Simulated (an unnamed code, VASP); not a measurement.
**CdS in two plane-wave programs**

Wanted: the spread between two codes on one cell, functional and k mesh. The cell is taken from a series of runs on this material, whose earlier steps may have relaxed or scaled it; both programs get it as it stands.

Calculated with the unnamed code; plane waves, with VASP 6.6.1 beside it; single point at RPBE.

## (1) Starting point

The cell holds 16 atoms: 8 S and 8 Cd. Its edges and angles: a = 8.231 Å, b = 8.231 Å, c = 24.531 Å, α = 90.0°, β = 90.0°, γ = 120.0°. It derives from CdS. Vacuum lies along c.

## (2) the unnamed code: single point, RPBE

The unnamed code runs on its default PAW (the set named soft_2) files.

With cell and atoms fixed, the geometry can't cause a difference; cores, projectors, grids and the points listed under the comparison can.

File input.yaml:

```yaml
crystal:
  lattice:
    - [8.230722933, 0.0, 0.0]
    - [-4.1153614665, 7.1280151515, 0.0]
    - [0.0, 0.0, 24.5309232084]
  atoms:
    - { symbol: S, position: [0.5, 0.0, 0.31388953] }
    - { symbol: S, position: [0.5, 0.5, 0.31388953] }
    - { symbol: S, position: [0.0, 0.0, 0.31388953] }
    - { symbol: S, position: [0.0, 0.5, 0.31388953] }
    - { symbol: S, position: [0.66666667, 0.83333333, 0.4816207496] }
    - { symbol: S, position: [0.66666667, 0.33333333, 0.4816207496] }
    - { symbol: S, position: [0.16666667, 0.83333333, 0.4816207496] }
    - { symbol: S, position: [0.16666667, 0.33333333, 0.4816207496] }
    - { symbol: Cd, position: [0.16666667, 0.83333333, 0.34813385] }
    - { symbol: Cd, position: [0.16666667, 0.33333333, 0.34813385] }
    - { symbol: Cd, position: [0.66666667, 0.83333333, 0.34813385] }
    - { symbol: Cd, position: [0.66666667, 0.33333333, 0.34813385] }
    - { symbol: Cd, position: [0.33333333, 0.66666667, 0.5016951168] }
    - { symbol: Cd, position: [0.33333333, 0.16666667, 0.5016951168] }
    - { symbol: Cd, position: [0.83333333, 0.66666667, 0.5016951168] }
    - { symbol: Cd, position: [0.83333333, 0.16666667, 0.5016951168] }
hamiltonian:
  xc: rpbe
  pseudopotentials: { kind: paw }
kpoints:
  mp_grid: { grid: [2, 2, 1] }
scf:
  occupations: { method: gaussian, width: 0.05 }
  n_extra_bands: 8
efield:
  axis: 3
  dipole_correction: true
  ramp_width: 0.04
output:
  forces: true
  eigenvalues: true
```

Started as:

```bash
dft run input.yaml --threads 4 --pin off --max-ram 9216MiB --backend cpu --events-out ev --progress --plain --runs-dir out
```

Numbers of over 12 decimals in the logs are rounded to 6 here.

The program printed:

```text
scf.n_extra_bands = 8 over 104 filled bands (N_el = 208.0): the run solves 112 bands
Engine: dft, aarch64-unknown-linux-gnu
Pseudopotentials: kind: paw
Pseudopotential: S, paw, valence charge 6, recommended cutoff 420 eV (normal), S.paw
Pseudopotential: Cd, paw, valence charge 20, recommended cutoff 420 eV (normal), Cd.paw
Functional definition: RPBE
  parameter kappa = 0.804
  parameter beta = 0.066725
  exchange = rpbe_x(kappa = kappa, mu = beta*pi^2/3)
  correlation = pbe_c(beta = beta)
Crystal: 16 atoms, lattice volume = 1439.198 Å³
Basis set: ecut = 420 eV, 28179 PW (Γ), exchange–correlation on 120×120×360 points (8 copies of the dense FFT grid, shifted against one another)
Bands: 112, of which v1, the nominal top of the filled ones, is band 104 counted from 1 (103 counted from 0)
Symmetry: 24 space group operations
Space group: P3m1 (ITA 156), of the structure as read, at distance tolerance 1.1e-4 Å
k-points: 2 of 4
Non-local potential: S, projectors of the file, l = 0: 2, l = 1: 2, l = 2: 2
Non-local potential: Cd, projectors of the file, l = 0: 3, l = 1: 2, l = 2: 2, l = 3: 1
PAW form: soft (Blöchl's): semilocal exchange-correlation on the pseudo side does not see the compensation charge
PAW frozen core: S, regenerated for the run's functional, and the local potential with it (the file was generated under x = pbe(κ = 0.804, μ = 0.219515), c = pbe(β = 0.066725))
PAW frozen core: Cd, regenerated for the run's functional, and the local potential with it (the file was generated under x = pbe(κ = 0.804, μ = 0.219515), c = pbe(β = 0.066725))
PAW one-centre angular grid: S, 110 points (default); XC on 64 Gauss nodes
PAW one-centre angular grid: Cd, 590 points (default); XC on 64 Gauss nodes
Initial density: superposition of atomic densities (neutral atoms: chi_scale 0, normalization atom), corrected by the library's trained network
Initial wavefunctions: pseudopotential atomic-orbital guess
Functional: x = rpbe, c = pbe(β = 0.066725)
SCF iter   1: F=—  HF=-73352.515769 eV  |F-HF|=—  |Δ(HF+E_count)|=         —  Δρ=2.86e-3  dr2=8.72e-1  ethr=1.77e-3  p=0.866 e·Å  D=1.09e-1 V/Å  ΔV_dip=-2.67 eV  dr2_dipole=2.96e-1  V_vac-E_F(+/−)=3.30/5.97 eV  ⟨swp⟩=7.5  Hψ=1049  notcnv=0
efield: sawtooth ramp at fractional position 0.8878 (placed from the atoms, in the widest stretch of the axis that holds none; the zero of the levels goes with the place), width 0.0400; the density the first Hamiltonian is built on has a dipole p = 0.866 e·Å; the dipole correction subtracts the counter field D = 1.09e-1 V/Å, which shifts the + side's vacuum level by -2.67 eV against the − side's; the planar-averaged density in the ramp window peaks in size at 7.2e-7 e/Å³
preconditioner: auto → Resta (q_TF=auto, 1.976 Å⁻¹)  ε∞=2.6  [insulator: Δε(μ)=0.592 eV  Ē_g=9.162 eV  σ=0.050 eV  W_gap=1.00  n_scr=188 (ndim 8)  ℏωp=11.7 eV  f_vac=0.673  D(μ)=0.00/eV (n_scr^D=0)  ε∞_Penn≈2.6  vacuum switching on, ρ_ref=6.1e-3 e/Å³]
SCF iter   2: F=—  HF=-73352.476447 eV  |F-HF|=—  |Δ(HF+E_count)|=   3.93e-2  Δρ=3.03e-3  dr2=1.10e0  ethr=4.19e-4  p=1.335 e·Å  D=1.68e-1 V/Å  ΔV_dip=-4.12 eV  dr2_dipole=3.06e-1  V_vac-E_F(+/−)=2.25/6.36 eV  ⟨swp⟩=2.5  Hψ=324  notcnv=0  defer=9
preconditioner: auto → LDOS  [metal: Δε(μ)=0.000 eV  Ē_g=8.853 eV  σ=0.050 eV  W_gap=0.00  n_scr=188 (ndim 8)  ℏωp=11.7 eV  f_vac=0.673  D(μ)=11.28/eV (n_scr^D=50)  β→1.0]
SCF iter   3: F=—  HF=-73352.324405 eV  |F-HF|=—  |Δ(HF+E_count)|=   1.52e-1  Δρ=9.01e-4  dr2=9.11e-2  ethr=4.19e-4  p=1.165 e·Å  D=1.46e-1 V/Å  ΔV_dip=-3.59 eV  dr2_dipole=2.62e-2  V_vac-E_F(+/−)=2.73/6.33 eV  ⟨swp⟩=2.0  Hψ=301  notcnv=0  defer=6
SCF iter   4: F=—  HF=-73352.322880 eV  |F-HF|=—  |Δ(HF+E_count)|=   1.53e-3  Δρ=8.83e-4  dr2=1.01e-1  ethr=4.38e-5  p=1.217 e·Å  D=1.53e-1 V/Å  ΔV_dip=-3.75 eV  dr2_dipole=2.52e-2  V_vac-E_F(+/−)=2.61/6.36 eV  ⟨swp⟩=2.0  Hψ=263  notcnv=0  defer=6
SCF iter   5: F=—  HF=-73352.319276 eV  |F-HF|=—  |Δ(HF+E_count)|=   3.60e-3  Δρ=2.15e-4  dr2=8.99e-4  ethr=4.38e-5  p=1.209 e·Å  D=1.52e-1 V/Å  ΔV_dip=-3.73 eV  dr2_dipole=6.85e-6  V_vac-E_F(+/−)=2.64/6.37 eV  ⟨swp⟩=1.0  Hψ=218  notcnv=0  defer=6
SCF iter   6: F=—  HF=-73352.319512 eV  |F-HF|=—  |Δ(HF+E_count)|=   2.36e-4  Δρ=2.10e-4  dr2=5.95e-3  ethr=4.32e-7  p=1.218 e·Å  D=1.53e-1 V/Å  ΔV_dip=-3.76 eV  dr2_dipole=1.53e-3  V_vac-E_F(+/−)=2.62/6.38 eV  ⟨swp⟩=2.0  Hψ=345  notcnv=0  defer=6
SCF iter   7: F=—  HF=-73352.319347 eV  |F-HF|=—  |Δ(HF+E_count)|=   1.66e-4  Δρ=5.69e-5  dr2=9.74e-5  ethr=4.32e-7  p=1.215 e·Å  D=1.53e-1 V/Å  ΔV_dip=-3.75 eV  dr2_dipole=2.00e-5  V_vac-E_F(+/−)=2.63/6.38 eV  ⟨swp⟩=2.0  Hψ=249  notcnv=0  defer=6
SCF iter   8: F=—  HF=-73352.319530 eV  |F-HF|=—  |Δ(HF+E_count)|=   1.83e-4  Δρ=3.59e-5  dr2=1.39e-4  ethr=4.68e-8  p=1.216 e·Å  D=1.53e-1 V/Å  ΔV_dip=-3.75 eV  dr2_dipole=4.38e-5  V_vac-E_F(+/−)=2.63/6.38 eV  ⟨swp⟩=2.0  Hψ=265  notcnv=0  defer=6
SCF iter   9: F=—  HF=-73352.319530 eV  |F-HF|=—  |Δ(HF+E_count)|=   3.10e-7  Δρ=1.37e-5  dr2=1.10e-5  ethr=4.68e-8  p=1.218 e·Å  D=1.53e-1 V/Å  ΔV_dip=-3.76 eV  dr2_dipole=3.11e-6  V_vac-E_F(+/−)=2.62/6.38 eV  ⟨swp⟩=1.5  Hψ=219  notcnv=0  defer=6
SCF iter  10: F=—  HF=-73352.319532 eV  |F-HF|=—  |Δ(HF+E_count)|=   1.70e-6  Δρ=4.25e-6  dr2=1.34e-6  ethr=5.31e-9  p=1.218 e·Å  D=1.53e-1 V/Å  ΔV_dip=-3.76 eV  dr2_dipole=4.55e-7  V_vac-E_F(+/−)=2.62/6.38 eV  ⟨swp⟩=2.0  Hψ=339  notcnv=0  defer=6
SCF iter  11: F=-73352.319532 eV  HF=-73352.319532 eV  |F-HF|=6.59e-9  |Δ(HF+E_count)|=   4.29e-7  Δρ=9.75e-7  dr2=4.38e-8  ethr=4.81e-11  p=1.218 e·Å  D=1.53e-1 V/Å  ΔV_dip=-3.76 eV  dr2_dipole=1.81e-8  V_vac-E_F(+/−)=2.62/6.38 eV  ⟨swp⟩=9.5  Hψ=1102  notcnv=0
SCF 1 converged in 11 iterations: F = -73352.319532 eV  dr2 = 4.38e-8
  greatest PAW one-centre occupation: 1.000 electrons in one spin orbital (limit 2), on the Cd atom at site 15 (counted from 0), in its partial waves of l = 0
SCF converged after 11 iterations
Free energy (F): -73352.319532 eV
Harris-Foulkes:  -73352.319532 eV  (|F-HF|=6.59e-9)
Internal energy: -73352.302440 eV  (E = F + TS)
E sigma→0 (E₀):  -73352.310986 eV
Entropy (-TS):   -0.017092 eV (-1.068 meV/atom)
Fermi energy:    -1.076224 eV
Dipole field:    D = 0.153258 V/Å  (p = 1.218938 e·Å, saw-weighted, corrected)
Work function:   Φ+ = 2.6196 eV   Φ− = 6.3791 eV
Levels:          The Fermi level and band energies are counted from a zero that moves with the ramp; work functions are not
--- Per-component energies (eV) ---
  E_band       = -5915.984038
  E_kinetic    = 4885.438184
  E_local      = -174672.618671  (includes V_loc(G=0)·N_el)
  E_nonlocal   = 483.870803
  E_hartree    = 85107.793702
  E_xc         = -2190.535203
  E_vxc        = -2463.873284  (∫ρ·V_xc dr)
  E_paw        = -37560.156269  (= ΣΔE_a)
  E_vpaw       = -4356.064889  (= ΣTr[D̂ρ^β])
  E_aug_tail   = 0.000128  (compensation charges beyond the density's cutoff)
  E_efield     = 0.093406  (sawtooth field / dipole correction)
  E_vefield    = -8.301369  (∫n·V_field dr)
  E_ewald      = 50595.001463
  E_core_change = -1.189983  (= ΣΔE_core)
  E_smearing   = -0.017092  (= −TS)
  E_closure    = -0.000000  (closes the sum)
  Σ components = -73352.319532   (vs F -73352.319532, Δ=0.00e0)
--- Forces (eV/Å), atoms counted from 1 ---
  atom   1  S     -0.00000000    -0.00000000     0.64488599
  atom   2  S     -0.00000000    -0.00000000     0.64488599
  atom   3  S      0.00000000    -0.00000000     0.64488599
  atom   4  S      0.00000000    -0.00000000     0.64488599
  atom   5  S      0.00000000    -0.00000000     0.02864589
  atom   6  S      0.00000000    -0.00000000     0.02864589
  atom   7  S     -0.00000000    -0.00000000     0.02864589
  atom   8  S      0.00000000    -0.00000000     0.02864589
  atom   9  Cd    -0.00000000     0.00000000    -0.63314945
  atom  10  Cd    -0.00000000     0.00000000    -0.63314945
  atom  11  Cd     0.00000000     0.00000000    -0.63314945
  atom  12  Cd     0.00000000     0.00000000    -0.63314945
  atom  13  Cd     0.00000000     0.00000000    -0.04036558
  atom  14  Cd     0.00000000     0.00000000    -0.04036558
  atom  15  Cd     0.00000000     0.00000000    -0.04036558
  atom  16  Cd    -0.00000000     0.00000000    -0.04036558
  max |Σ_I F_I| component: 6.74e-5 eV/Å
--- Band table (eV) ---
  k-point 0: bands = [... 100 lower, -1.9597, -1.9597, -1.1048, -1.1048, -1.0690, 0.3158, 0.3158, 0.3158, ... 4 higher]
  k-point 1: bands = [... 100 lower, -1.8663, -1.8663, -1.6301, -1.6301, -0.0443, -0.0443, 0.5233, 0.5233, ... 4 higher]
```

Run time: 6 s. Hardware: 4 threads of Arm Neoverse V2, shared host; peak memory 2 GiB.

## (3) VASP: single point, RPBE

The same cell, functional, mesh and smearing now go to VASP, with its own data sets and cutoff.

Lines of VASP's logs that name or quote its potential files are left out.

File INCAR:

```
SYSTEM = CdS
PREC = Accurate
ENCUT = 580
EDIFF = 1E-06
NELM = 100
ISMEAR = 0
SIGMA = 0.05
LREAL = .FALSE.
ALGO = Normal
GGA = RP
NBANDS = 128
LORBIT = 11
LWAVE = .FALSE.
LCHARG = .FALSE.
NCORE = 4
ISIF = 0
LDIPOL = .TRUE.
IDIPOL = 3
DIPOL = 0.5 0.5 0.412
LVHAR = .TRUE.
```

File POSCAR:

```
CdS
1.0
    8.2307229330      0.0000000000      0.0000000000
   -4.1153614665      7.1280151515      0.0000000000
    0.0000000000      0.0000000000     24.5309232084
S Cd
8 8
Direct
    0.5000000000      0.0000000000      0.3138895300
    0.5000000000      0.5000000000      0.3138895300
    0.0000000000      0.0000000000      0.3138895300
    0.0000000000      0.5000000000      0.3138895300
    0.6666666700      0.8333333300      0.4816207496
    0.6666666700      0.3333333300      0.4816207496
    0.1666666700      0.8333333300      0.4816207496
    0.1666666700      0.3333333300      0.4816207496
    0.1666666700      0.8333333300      0.3481338500
    0.1666666700      0.3333333300      0.3481338500
    0.6666666700      0.8333333300      0.3481338500
    0.6666666700      0.3333333300      0.3481338500
    0.3333333300      0.6666666700      0.5016951168
    0.3333333300      0.1666666700      0.5016951168
    0.8333333300      0.6666666700      0.5016951168
    0.8333333300      0.1666666700      0.5016951168
```

File KPOINTS:

```
Automatic mesh
0
Gamma
2 2 1
0 0 0
```

PAW data sets: S_GW and Cd_sv_GW (PBE family, release 64).

Started as:

```bash
mpirun -np 4 vasp_std
```

The program printed:

```text
[banner, memory and clock lines left out]
running    4 mpi-ranks, on    1 nodes
 distrk:  each k-point on    4 cores,    1 groups
 distr:  one band on    4 cores,    1 groups

 POSCAR found type information on POSCAR S Cd
 POSCAR found :  2 types and      16 ions
|                                                                             |
|               ----> ADVICE to this user running VASP <----                  |
|                                                                             |
|     You enforced a specific xc type in the INCAR file but a different       |
|     [... a line on the potential file left out ...]
|     I HOPE YOU KNOW WHAT YOU ARE DOING!                                     |
|                                                                             |

 LDA part: xc-table for (Slater+PW92), standard interpolation
 POSCAR, INCAR and KPOINTS ok, starting setup
 FFT: planning ... GRIDC
 FFT: planning ... GRID_SOFT
 FFT: planning ... GRID
 WAVECAR not read
 entering main loop
       N       E                     dE             d eps       ncg     rms          rms(c)
DAV:   1     0.346535204973E+04    0.34654E+04   -0.11344E+05   624   0.152E+03
DAV:   2     0.738790492850E+03   -0.27266E+04   -0.24035E+04   560   0.811E+02
DAV:   3     0.223678872036E+02   -0.71642E+03   -0.69809E+03   848   0.329E+02
DAV:   4    -0.455290538507E+02   -0.67897E+02   -0.66955E+02   840   0.200E+02
DAV:   5    -0.473645320487E+02   -0.18355E+01   -0.18298E+01   848   0.273E+01    0.552E+01
DAV:   6    -0.403963429588E+02    0.69682E+01   -0.13845E+01   968   0.317E+01    0.427E+01
DAV:   7    -0.420090487131E+02   -0.16127E+01   -0.11737E+01   792   0.140E+01    0.768E+00
DAV:   8    -0.406675319198E+02    0.13415E+01   -0.10576E+01   880   0.168E+01    0.244E+00
DAV:   9    -0.402954351936E+02    0.37210E+00   -0.12429E+00   864   0.704E+00    0.179E+00
DAV:  10    -0.402490831682E+02    0.46352E-01   -0.32352E-01   920   0.247E+00    0.847E-01
DAV:  11    -0.402373527946E+02    0.11730E-01   -0.23767E-01   832   0.150E+00    0.738E-01
DAV:  12    -0.402334681503E+02    0.38846E-02   -0.72953E-03   920   0.377E-01    0.290E-01
DAV:  13    -0.402426560720E+02   -0.91879E-02   -0.68230E-03   792   0.398E-01    0.781E-01
DAV:  14    -0.402336701155E+02    0.89860E-02   -0.15460E-01   728   0.463E-01    0.318E-01
[...]
DAV:  22    -0.402313013785E+02   -0.37805E-04   -0.67509E-06   400   0.840E-03    0.407E-03
DAV:  23    -0.402313090038E+02   -0.76253E-05   -0.98537E-07   376   0.679E-03    0.305E-03
DAV:  24    -0.402313159269E+02   -0.69231E-05   -0.51768E-07   360   0.529E-03    0.116E-03
DAV:  25    -0.402313349613E+02   -0.19034E-04   -0.13286E-06   344   0.697E-03    0.327E-03
DAV:  26    -0.402313370619E+02   -0.21007E-05   -0.28651E-07   344   0.426E-03    0.137E-03
DAV:  27    -0.402313403332E+02   -0.32713E-05   -0.34109E-07   360   0.272E-03    0.268E-03
DAV:  28    -0.402313424923E+02   -0.21591E-05   -0.18250E-07   336   0.357E-03    0.203E-03
DAV:  29    -0.402313427324E+02   -0.24012E-06   -0.72190E-08   352   0.217E-03
   1 F= -.40231343E+02 E0= -.40222758E+02  d E =-.171703E-01
```

(Continued in part 2 of 2.)

[Lines on the potential files, build, host, timing and source positions are cut from VASP's logs without a mark.]

[Logs are printed without paths, hosts, clocks, repeated set-up lines and the standing remarks that a program may print on its own settings, such as how far it seeks lower states.]

[Hosts, paths, dates, database ids (printed as entryN), source tags and the programs' standing remarks are cut or masked in the printed files.]
